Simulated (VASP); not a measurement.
Set up this calculation in VASP 6.6.1, as the native input.

```yaml
Task: single point
Functional: PBE
Potentials_or_basis: VASP PAW PBE potentials, release 64 (In_d, Bi_d)
Cutoff: 520 eV
k_mesh: 6 × 6 × 4
Occupations: gaussian, width 0.1 eV
Spin: no spin polarisation
Dipole_correction: no
Further_INCAR_settings: ALGO = Fast; EDIFF = 1e-06; NBANDS = 50
```

The structure of In2Bi lies in POSCAR:

```
In2Bi
1.0
    5.4760000000      0.0000000000      0.0000000000
   -2.7380000000      4.7423551111      0.0000000000
    0.0000000000      0.0000000000      6.5400000000
In Bi
4 2
Direct
    0.0000000000      0.0000000000      0.0000000000
    0.0000000000      0.0000000000      0.5000000000
    0.3333333333      0.6666666667      0.7500000000
    0.6666666667      0.3333333333      0.2500000000
    0.3333333333      0.6666666667      0.2500000000
    0.6666666667      0.3333333333      0.7500000000
```

One way to write it, as run:

INCAR

```
SYSTEM = In2Bi
ALGO = Fast
EDIFF = 1E-6
ENCUT = 520
GGA = PE
ISIF = 2
ISMEAR = 0
LASPH = .True.
LCHARG = .True.
LELF = .True.
LREAL = .False.
LVHAR = .True.
LWAVE = .False.
NBANDS = 50
NELM = 100
PREC = Accurate
SIGMA = 0.1
```

KPOINTS

```
k-points
0
Gamma
  6 6 4
  0 0 0
```

Potentials or basis: VASP PAW PBE potentials, release 64 (In_d, Bi_d).

Run with:

```console
$ cat potpaw_PBE.64/In_d/POTCAR potpaw_PBE.64/Bi_d/POTCAR > POTCAR
$ mpirun -np 1 vasp_std > vasp.out
```

Results of the run:

The pressure is 2.3 GPa and the band gap on the k mesh is none (metal or under the smearing width).

Caveat: spin-orbit coupling is left out, which moves the levels of the heavy elements.

Wall time 2.4 min on 1 thread of AMD EPYC 9R45 (Zen 5), on a shared host, peak memory 0.32 GiB.
